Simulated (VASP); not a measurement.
# TaWC2 (R-3m) in VASP: reference runs

Aim: a first look at TaWC2 with PBEsol, on the cell as given and on a disturbed one.

All numbers are computed with VASP 6.6.1; they aren't measurements. Logs are shortened: lines on timing, memory, paths and dates and some standing lists are left out, and cuts for length are marked.

**1. The structure**

Symmetry: R-3m, No. 166, trigonal system. Conventional cell: a = 3.144 Å, b = 3.144 Å, c = 15.305 Å, α = 90.00°, β = 90.00°, γ = 120.00°. Around W (site symmetry -3m) lie 6 C at 2.21 Å. Ta (site symmetry -3m) is surrounded by 6 C at 2.23 Å. C (site symmetry 3m) has 3 W at 2.21 Å and 3 Ta at 2.23 Å as nearest neighbours.

The cell comes from a database or a generator and needn't be the stable form of this composition.

**2. Single point, PBEsol**

INCAR

```
SYSTEM = TaWC2
PREC = Accurate
ENCUT = 520
EDIFF = 1E-7
ISMEAR = -1
SIGMA = 0.05
LREAL = .False.
LASPH = .True.
NELM = 80
ALGO = Normal
ISIF = 2
LWAVE = .False.
LCHARG = .False.
GGA = PS
NBANDS = 24
```

KPOINTS

```
Automatic mesh
0
Gamma
  10 10 10
  0 0 0
```

POSCAR

```
TaWC2
1.0
    1.5718551461      0.9075109917      5.1016196719
   -1.5718551461      0.9075109917      5.1016196719
    0.0000000000     -1.8150219835      5.1016196719
W Ta C
1 1 2
Direct
    0.0000000000      0.0000000000      0.0000000000
    0.5000000000      0.5000000000      0.5000000000
    0.2509330000      0.2509330000      0.2509330000
    0.7490670000      0.7490670000      0.7490670000
```

Potentials or basis: VASP PAW PBE potentials, release 64 (W_sv, Ta_pv, C).

Run with:

```sh
$ cat potpaw_PBE.64/W_sv/POTCAR potpaw_PBE.64/Ta_pv/POTCAR potpaw_PBE.64/C/POTCAR > POTCAR
$ mpirun -np 1 vasp_std > vasp.out
```

OUTCAR:

```text
SYSTEM = TaWC2
   PREC = Accurate
   ENCUT = 520
   EDIFF = 1E-7
   ISMEAR = -1
   LREAL = .False.
   LASPH = .True.
   NELM = 80
   ISIF = 2
   GGA = PS

 ion  position               nearest neighbor table
   1  0.000  0.000  0.000-   4 2.21   4 2.21   3 2.21   3 2.21   4 2.21   3 2.21   2 3.13   2 3.13
                             2 3.13   2 3.13   2 3.13   2 3.13
   2  0.500  0.500  0.500-   3 2.23   3 2.23   4 2.23   4 2.23   3 2.23   4 2.23   1 3.13   1 3.13
                             1 3.13   1 3.13   1 3.13   1 3.13
   3  0.251  0.251  0.251-   1 2.21   1 2.21   1 2.21   2 2.23   2 2.23   2 2.23
   4  0.749  0.749  0.749-   1 2.21   1 2.21   1 2.21   2 2.23   2 2.23   2 2.23

  LATTYP: Found a trigonal (rhomboedric) cell.
 ALAT       =     5.4148710120
 COS(alpha) =     0.8314693846

  Lattice vectors:

 A1 = (   1.5718551461,   0.9075109917,   5.1016196719)
 A2 = (  -1.5718551461,   0.9075109917,   5.1016196719)
 A3 = (   0.0000000000,  -1.8150219835,   5.1016196719)

Analysis of symmetry for initial positions (statically):
=====================================================================
 Subroutine PRICEL returns:
 Original cell was already a primitive cell.

 Routine SETGRP: Setting up the symmetry group for a
 trigonal (rhombohedral) supercell.

 Subroutine GETGRP returns: Found 12 space group operations
 (whereof 12 operations were pure point group operations)
 out of a pool of 12 trial point group operations.

The static configuration has the point symmetry D_3d.

Analysis of symmetry for dynamics (positions and initial velocities):
=====================================================================
 Subroutine PRICEL returns:
 Original cell was already a primitive cell.

 Routine SETGRP: Setting up the symmetry group for a
 trigonal (rhombohedral) supercell.

 Subroutine GETGRP returns: Found 12 space group operations
 (whereof 12 operations were pure point group operations)
 out of a pool of 12 trial point group operations.

The dynamic configuration has the point symmetry D_3d.

 Subroutine INISYM returns: Found 12 space group operations
 (whereof 12 operations are pure point group operations),
 and found     1 'primitive' translations

----------------------------------------------------------------------------------------

                                     Primitive cell

  volume of cell :      43.6640

  direct lattice vectors                    reciprocal lattice vectors
     1.571855146  0.907510992  5.101619672     0.318095469  0.183652505  0.065338727
    -1.571855146  0.907510992  5.101619672    -0.318095469  0.183652505  0.065338727
     0.000000000 -1.815021984  5.101619672     0.000000000 -0.367305009  0.065338727

  length of vectors
     5.414871012  5.414871012  5.414871012     0.373071198  0.373071198  0.373071198

  position of ions in fractional coordinates (direct lattice)
     0.000000000  0.000000000  0.000000000
     0.500000000  0.500000000  0.500000000
     0.250933000  0.250933000  0.250933000
     0.749067000  0.749067000  0.749067000

  ion indices of the primitive-cell ions
   primitive index   ion index
                 1           1
                 2           2
                 3           3
                 4           4

----------------------------------------------------------------------------------------

 KPOINTS: Automatic mesh

Automatic generation of k-mesh.
 Grid dimensions read from file:
 generate k-points for:   10   10   10

 Generating k-lattice:

  Cartesian coordinates                     Fractional coordinates (reciprocal lattice)
     0.031809547  0.018365250  0.006533873     0.100000000  0.000000000  0.000000000
    -0.031809547  0.018365250  0.006533873     0.000000000  0.100000000  0.000000000
     0.000000000 -0.036730501  0.006533873    -0.000000000 -0.000000000  0.100000000

  Length of vectors
     0.037307120  0.037307120  0.037307120

  Shift w.r.t. Gamma in fractional coordinates (k-lattice)
     0.000000000  0.000000000  0.000000000

 Subroutine IBZKPT returns following result:
 ===========================================

 Found    116 irreducible k-points:

 Following reciprocal coordinates:
            Coordinates               Weight
  0.000000  0.000000  0.000000      1.000000
  0.100000 -0.000000  0.000000      6.000000
  0.200000 -0.000000  0.000000      6.000000
  0.300000 -0.000000  0.000000      6.000000
  0.400000  0.000000  0.000000      6.000000
  0.500000 -0.000000  0.000000      3.000000
[... 16 lines left out ...]
  0.300000  0.300000  0.000000      6.000000
  0.400000  0.300000  0.000000     12.000000
 [... further k-points ...]
   k-points           NKPTS =    116   k-points in BZ     NKDIM =    116   number of bands    NBANDS=     24
   number of dos      NEDOS =    301   number of ions     NIONS =      4
   total plane-waves  NPLWV =  64000
   dimension x,y,z NGX =    40 NGY =   40 NGZ =   40
   dimension x,y,z NGXF=    80 NGYF=   80 NGZF=   80
   ions per type =               1   1   2
   NGX,Y,Z   is equivalent  to a cutoff of  12.28, 12.28, 12.28 a.u.
   NGXF,Y,Z  is equivalent  to a cutoff of  24.56, 24.56, 24.56 a.u.
 SYSTEM =  TaWC2
   PREC   = accura    normal or accurate (medium, high low for compatibility)
   ISTART =      0    job   : 0-new  1-cont  2-samecut
   ICHARG =      2    charge: 1-file 2-atom 10-const
   ISPIN  =      1    spin polarized calculation?
   LNONCOLLINEAR =      F non collinear calculations
   LSORBIT =      F    spin-orbit coupling
   LASPH  =      T    aspherical Exc in radial PAW
   ENCUT  =  520.0 eV  38.22 Ry    6.18 a.u.  10.07 10.07 10.07*2*pi/ulx,y,z
   NELM   =     80;   NELMIN=  2; NELMDL= -5     # of ELM steps
   EDIFF  = 0.1E-06   stopping-criterion for ELM
   LREAL  =      F    real-space projection
   EDIFFG = 0.1E-05   stopping-criterion for IOM
   NSW    =      0    number of steps for IOM
   IBRION =     -1    ionic relax: 0-MD 1-quasi-New 2-CG
   NFREE  =      0    steps in history (QN), initial steepest desc. (CG)
   ISIF   =      2    stress and relaxation
   ISYM   =      2    0-nonsym 1-usesym 2-fastsym
   POTIM  = 0.5000    time-step for ionic-motion
   TEBEG  =    0.0;   TEEND  =   0.0 temperature during run
   PSTRESS=    0.0 pullay stress
   NELECT =      33.0000    total number of electrons
   NUPDOWN=      -1.0000    fix difference up-down
   EMIN   =  10.00;   EMAX   =-10.00  energy-range for DOS
   EFERMI =   0.00;   METHOD = LEGACY
   ISMEAR =    -1;   SIGMA  =   0.05  broadening in eV -4-tet -1-fermi 0-gaus
   EFERMI_NEDOS =   21; number of points for ismear=-14 and -15
   IALGO  =     38    algorithm
   IMIX   =      4    mixing-type and parameters
     AMIX     =   0.40;   BMIX     =  1.00
     AMIX_MAG =   1.60;   BMIX_MAG =  1.00
  volume/ion in A,a.u.               =      10.92        73.66
  Fermi-wavevector in a.u.,A,eV,Ry     =   1.491208  2.817975 30.255294  2.223701
  Thomas-Fermi vector in A             =   2.603892
   LORBIT       =      0    0 simple, 1 ext, 2 COOP (PROOUT), +10 PAW based schemes
   GGA     = PS    functional components
   LHFCALC =     F    Hartree Fock is set to
   AEXX    =    0.0000 exact exchange contribution
   IVDW    =     0    specifies the selected vdW correction
   LEPSILON=     F    determine dielectric tensor
   LRPA    =     F    only Hartree local field effects (RPA)
 non-spin polarized calculation
  energy-cutoff  :      520.00
  volume of cell :       43.66
 maximum number of plane-waves:      1190
   NGX = 21   NGY = 21   NGZ = 21

 number of electron      33.0000000 magnetization

 Free energy of the ion-electron system (eV)
  ---------------------------------------------------
  ext. energy  EPLUGINS =         0.00000000
  ---------------------------------------------------
  free energy    TOTEN  =       -46.53796486 eV

  energy without entropy =      -46.52305960  energy(sigma->0) =      -46.53051223

 E-fermi :  10.1045     XC(G=0): -13.5216

 val. band max:       10.0994421730   @ k =  -0.1000   0.2000   0.1000
 cond. band min:      10.1089576387   @ k =  -0.3000   0.1000  -0.0000
 fundamental gap:      0.0095154657
 Fermi energy:        10.1045257446

 k-point     1 :       0.0000    0.0000    0.0000
  band No.  band energies     occupation
      1     -65.1744      2.00000
      2     -29.4362      2.00000
      3     -29.2486      2.00000
      4     -29.2486      2.00000
      5     -25.5130      2.00000
      6     -25.1446      2.00000
[... 16 lines left out ...]
     23      13.0876      0.00000
     24      15.1452      0.00000

 k-point     2 :       0.1000   -0.0000    0.0000
  band No.  band energies     occupation
      1     -65.1724      2.00000
      2     -29.4281      2.00000
      3     -29.2866      2.00000
      4     -29.2574      2.00000
      5     -25.5066      2.00000
      6     -25.2001      2.00000
[... 16 lines left out ...]
     23      12.8301      0.00000
     24      16.0277      0.00000

 k-point     3 :       0.2000   -0.0000    0.0000
  band No.  band energies     occupation
      1     -65.1673      2.00000
      2     -29.4071      2.00000
      3     -29.3846      2.00000
      4     -29.2804      2.00000
      5     -25.4899      2.00000
      6     -25.3424      2.00000
[... 16 lines left out ...]
     23      14.1808      0.00000
     24      16.4254      0.00000

 k-point     4 :       0.3000   -0.0000    0.0000
  band No.  band energies     occupation
      1     -65.1610      2.00000
      2     -29.5041      2.00000
      3     -29.3805      2.00000
      4     -29.3086      2.00000
      5     -25.5143      2.00000
      6     -25.4680      2.00000
[... 16 lines left out ...]
     23      14.9139      0.00000
     24      16.1068      0.00000

 k-point     5 :       0.4000    0.0000    0.0000
  band No.  band energies     occupation
      1     -65.1560      2.00000
      2     -29.5988      2.00000
      3     -29.3591      2.00000
      4     -29.3313      2.00000
      5     -25.6485      2.00000
      6     -25.4512      2.00000
[... 16 lines left out ...]
     23      15.6298      0.00000
     24      16.6621      0.00000

 k-point     6 :       0.5000   -0.0000    0.0000
  band No.  band energies     occupation
      1     -65.1540      2.00000
      2     -29.6346      2.00000
      3     -29.3509      2.00000
      4     -29.3399      2.00000
      5     -25.6991      2.00000
      6     -25.4446      2.00000
[... 16 lines left out ...]
     23      15.8982      0.00000
     24      16.6330      0.00000
[... 379 lines left out ...]
 k-point    21 :      -0.3000    0.2000   -0.0000
  band No.  band energies     occupation
      1     -65.1540      2.00000
      2     -29.5721      2.00000
      3     -29.4064      2.00000
      4     -29.3540      2.00000
      5     -25.6092      2.00000
      6     -25.4399      2.00000
[... 16 lines left out ...]
     23      14.5844      0.00000
     24      15.6038      0.00000

 k-point    22 :      -0.2000    0.2000    0.0000
  band No.  band energies     occupation
      1     -65.1581      2.00000
      2     -29.5235      2.00000
      3     -29.3706      2.00000
      4     -29.3585      2.00000
      5     -25.5410      2.00000
      6     -25.4552      2.00000
[... 16 lines left out ...]
     23      14.9520      0.00000
     24      15.7536      0.00000

 k-point    23 :       0.3000    0.3000    0.0000
  band No.  band energies     occupation
      1     -65.1611      2.00000
      2     -29.5063      2.00000
      3     -29.3823      2.00000
      4     -29.3092      2.00000
      5     -25.5118      2.00000
      6     -25.4623      2.00000
[... 16 lines left out ...]
     23      16.1146      0.00000
     24      16.4613      0.00000

 k-point    24 :       0.4000    0.3000    0.0000
  band No.  band energies     occupation
      1     -65.1575      2.00000
      2     -29.5568      2.00000
      3     -29.3694      2.00000
      4     -29.3416      2.00000
      5     -25.5781      2.00000
      6     -25.4495      2.00000
[... 16 lines left out ...]
     23      16.0748      0.00000
     24      16.7707      0.00000

 [... further k-points ...]

------------------------ aborting loop because EDIFF is reached ----------------------------------------

  FORCE on cell =-STRESS in cart. coord.  units (eV):
  Direction    XX          YY          ZZ          XY          YZ          ZX
  --------------------------------------------------------------------------------------
  -------------------------------------------------------------------------------------
  Total       -2.7330144     -2.7330144     -2.6957730      0.0000000      0.0000000      0.0000000
  in kB     -100.2833332   -100.2833332    -98.9168241      0.0000000      0.0000000      0.0000000
  external PRESSURE =     -99.8278302 kB  Pullay stress =       0.0000000 kB

 VOLUME and BASIS-vectors are now :
 -----------------------------------------------------------------------------
  energy-cutoff  :      520.00
  volume of cell :       43.66
      direct lattice vectors                 reciprocal lattice vectors
     1.571855146  0.907510992  5.101619672     0.318095469  0.183652505  0.065338727
    -1.571855146  0.907510992  5.101619672    -0.318095469  0.183652505  0.065338727
     0.000000000 -1.815021984  5.101619672     0.000000000 -0.367305009  0.065338727

 POSITION                                       TOTAL-FORCE (eV/Angst)
 -----------------------------------------------------------------------------------
      0.00000      0.00000      0.00000         0.000000     -0.000000     -0.000000
      0.00000     -0.00000      7.65243        -0.000000     -0.000000     -0.000000
      0.00000     -0.00000      3.84049         0.000000     -0.000000      0.090383
      0.00000     -0.00000     11.46436         0.000000      0.000000     -0.090383
 -----------------------------------------------------------------------------------
    total drift:                                0.000000      0.000000      0.000000

  FREE ENERGIE OF THE ION-ELECTRON SYSTEM (eV)
  ---------------------------------------------------
  free  energy   TOTEN  =       -46.5379648624 eV

  energy  without entropy=      -46.5230596049  energy(sigma->0) =      -46.53051223
```

Wall time 2.5 min (1 thread of Intel Xeon 6975P-C (Granite Rapids), shared host); peak memory 0.32 GiB.

Results:

```yaml
Free_energy: -46.5380 eV
Pressure: -10.0 GPa
Largest_force: 0.090 eV/Å
Band_gap_on_the_k_mesh: none (metal or under the smearing width)
```

Forces in eV/Å, atoms in the order of the input:
```
W    0.000  0.000  0.000
Ta   0.000  0.000  0.000
C    0.000  0.000  0.090
C    0.000  0.000 -0.090
```

Levels at points of the mesh, in eV from the Fermi level:
| k point | band 13 | band 14 | band 15 | band 16 | band 17 | band 18 | band 19 | band 20 | band 21 | band 22 |
| --- | --- | --- | --- | --- | --- | --- | --- | --- | --- | --- |
| (0.00, 0.00, 0.00) | -2.18 | -2.18 | -2.05 | -0.77 | -0.77 | -0.71 | -0.23 | -0.23 | 1.93 | 1.93 |
| (0.50, 0.00, 0.00) | -5.46 | -4.81 | -4.43 | -1.27 | -0.73 | 1.45 | 2.14 | 3.11 | 3.62 | 5.05 |
| (0.50, 0.50, 0.00) | -5.15 | -5.10 | -2.16 | -2.09 | 1.21 | 1.64 | 1.80 | 2.54 | 3.45 | 3.61 |
| (0.50, 0.50, 0.50) | -4.97 | -4.33 | -4.33 | -0.96 | -0.96 | 0.19 | 0.19 | 0.25 | 0.70 | 4.88 |

Caveat: the PAW data sets were made with another functional, which shifts forces and pressure a little.

**3. Single point, PBEsol (atoms moved at random, drawn with an rms of 0.05 Å)**

INCAR is that of step 2.

KPOINTS is that of step 2.

POSCAR

```
TaWC2
1.0
    1.5718551461      0.9075109917      5.1016196719
   -1.5718551461      0.9075109917      5.1016196719
    0.0000000000     -1.8150219835      5.1016196719
W Ta C
1 1 2
Direct
   -0.0028920000     -0.0122870000      0.0150520000
    0.5183300000      0.4893990000      0.4874200000
    0.2571910000      0.2446260000      0.2490950000
    0.7336520000      0.7508970000      0.7564440000
```

Potentials or basis: VASP PAW PBE potentials, release 64 (W_sv, Ta_pv, C).

Run with:

```sh
$ cat potpaw_PBE.64/W_sv/POTCAR potpaw_PBE.64/Ta_pv/POTCAR potpaw_PBE.64/C/POTCAR > POTCAR
$ mpirun -np 1 vasp_std > vasp.out
```

It took 9.8 min on 1 thread of Intel Xeon 6975P-C (Granite Rapids), shared host; peak memory 0.66 GiB.

It converged, with:

| Quantity | Value |
| --- | --- |
| Free energy | -46.5111 eV |
| Pressure | -9.4 GPa |
| Largest force | 0.762 eV/Å |
| Band gap on the k mesh | none (metal or under the smearing width) |

Forces on the atoms (eV/Å):
```
W   -0.292 -0.020 -0.134
Ta  -0.333 -0.125  0.057
C   -0.059 -0.154 -0.077
C    0.684  0.298  0.154
```

Stress tensor (GPa, compression positive):
```
-9.62  0.21  0.14
 0.21 -9.50 -0.15
 0.14 -0.15 -9.12
```

Levels at points of the mesh, in eV from the Fermi level:
| k point | band 12 | band 13 | band 14 | band 15 | band 16 | band 17 | band 18 | band 19 | band 20 | band 21 |
| --- | --- | --- | --- | --- | --- | --- | --- | --- | --- | --- |
| (0.00, 0.00, 0.00) | -6.07 | -2.21 | -2.18 | -2.06 | -0.91 | -0.80 | -0.72 | -0.20 | -0.09 | 1.95 |
| (0.50, 0.00, 0.00) | -5.57 | -5.42 | -4.81 | -4.41 | -1.39 | -0.59 | 1.43 | 2.08 | 3.13 | 3.67 |
| (0.00, 0.50, 0.00) | -5.54 | -5.48 | -4.85 | -4.35 | -1.23 | -0.73 | 1.42 | 2.12 | 3.14 | 3.65 |
| (0.00, 0.00, 0.50) | -5.59 | -5.41 | -4.84 | -4.36 | -1.24 | -0.78 | 1.43 | 2.12 | 3.13 | 3.64 |
| (0.50, 0.50, 0.00) | -5.98 | -5.14 | -5.09 | -2.14 | -2.10 | 1.18 | 1.64 | 1.85 | 2.53 | 3.44 |
| (0.50, 0.00, 0.50) | -5.98 | -5.12 | -5.11 | -2.18 | -2.08 | 1.17 | 1.65 | 1.81 | 2.55 | 3.42 |
| (0.00, 0.50, 0.50) | -5.97 | -5.16 | -5.09 | -2.17 | -2.11 | 1.20 | 1.64 | 1.78 | 2.56 | 3.44 |
| (0.50, 0.50, 0.50) | -5.07 | -5.02 | -4.27 | -4.24 | -1.05 | -0.92 | 0.06 | 0.19 | 0.48 | 0.67 |

Caveat: the PAW data sets were made with another functional, which shifts forces and pressure a little.
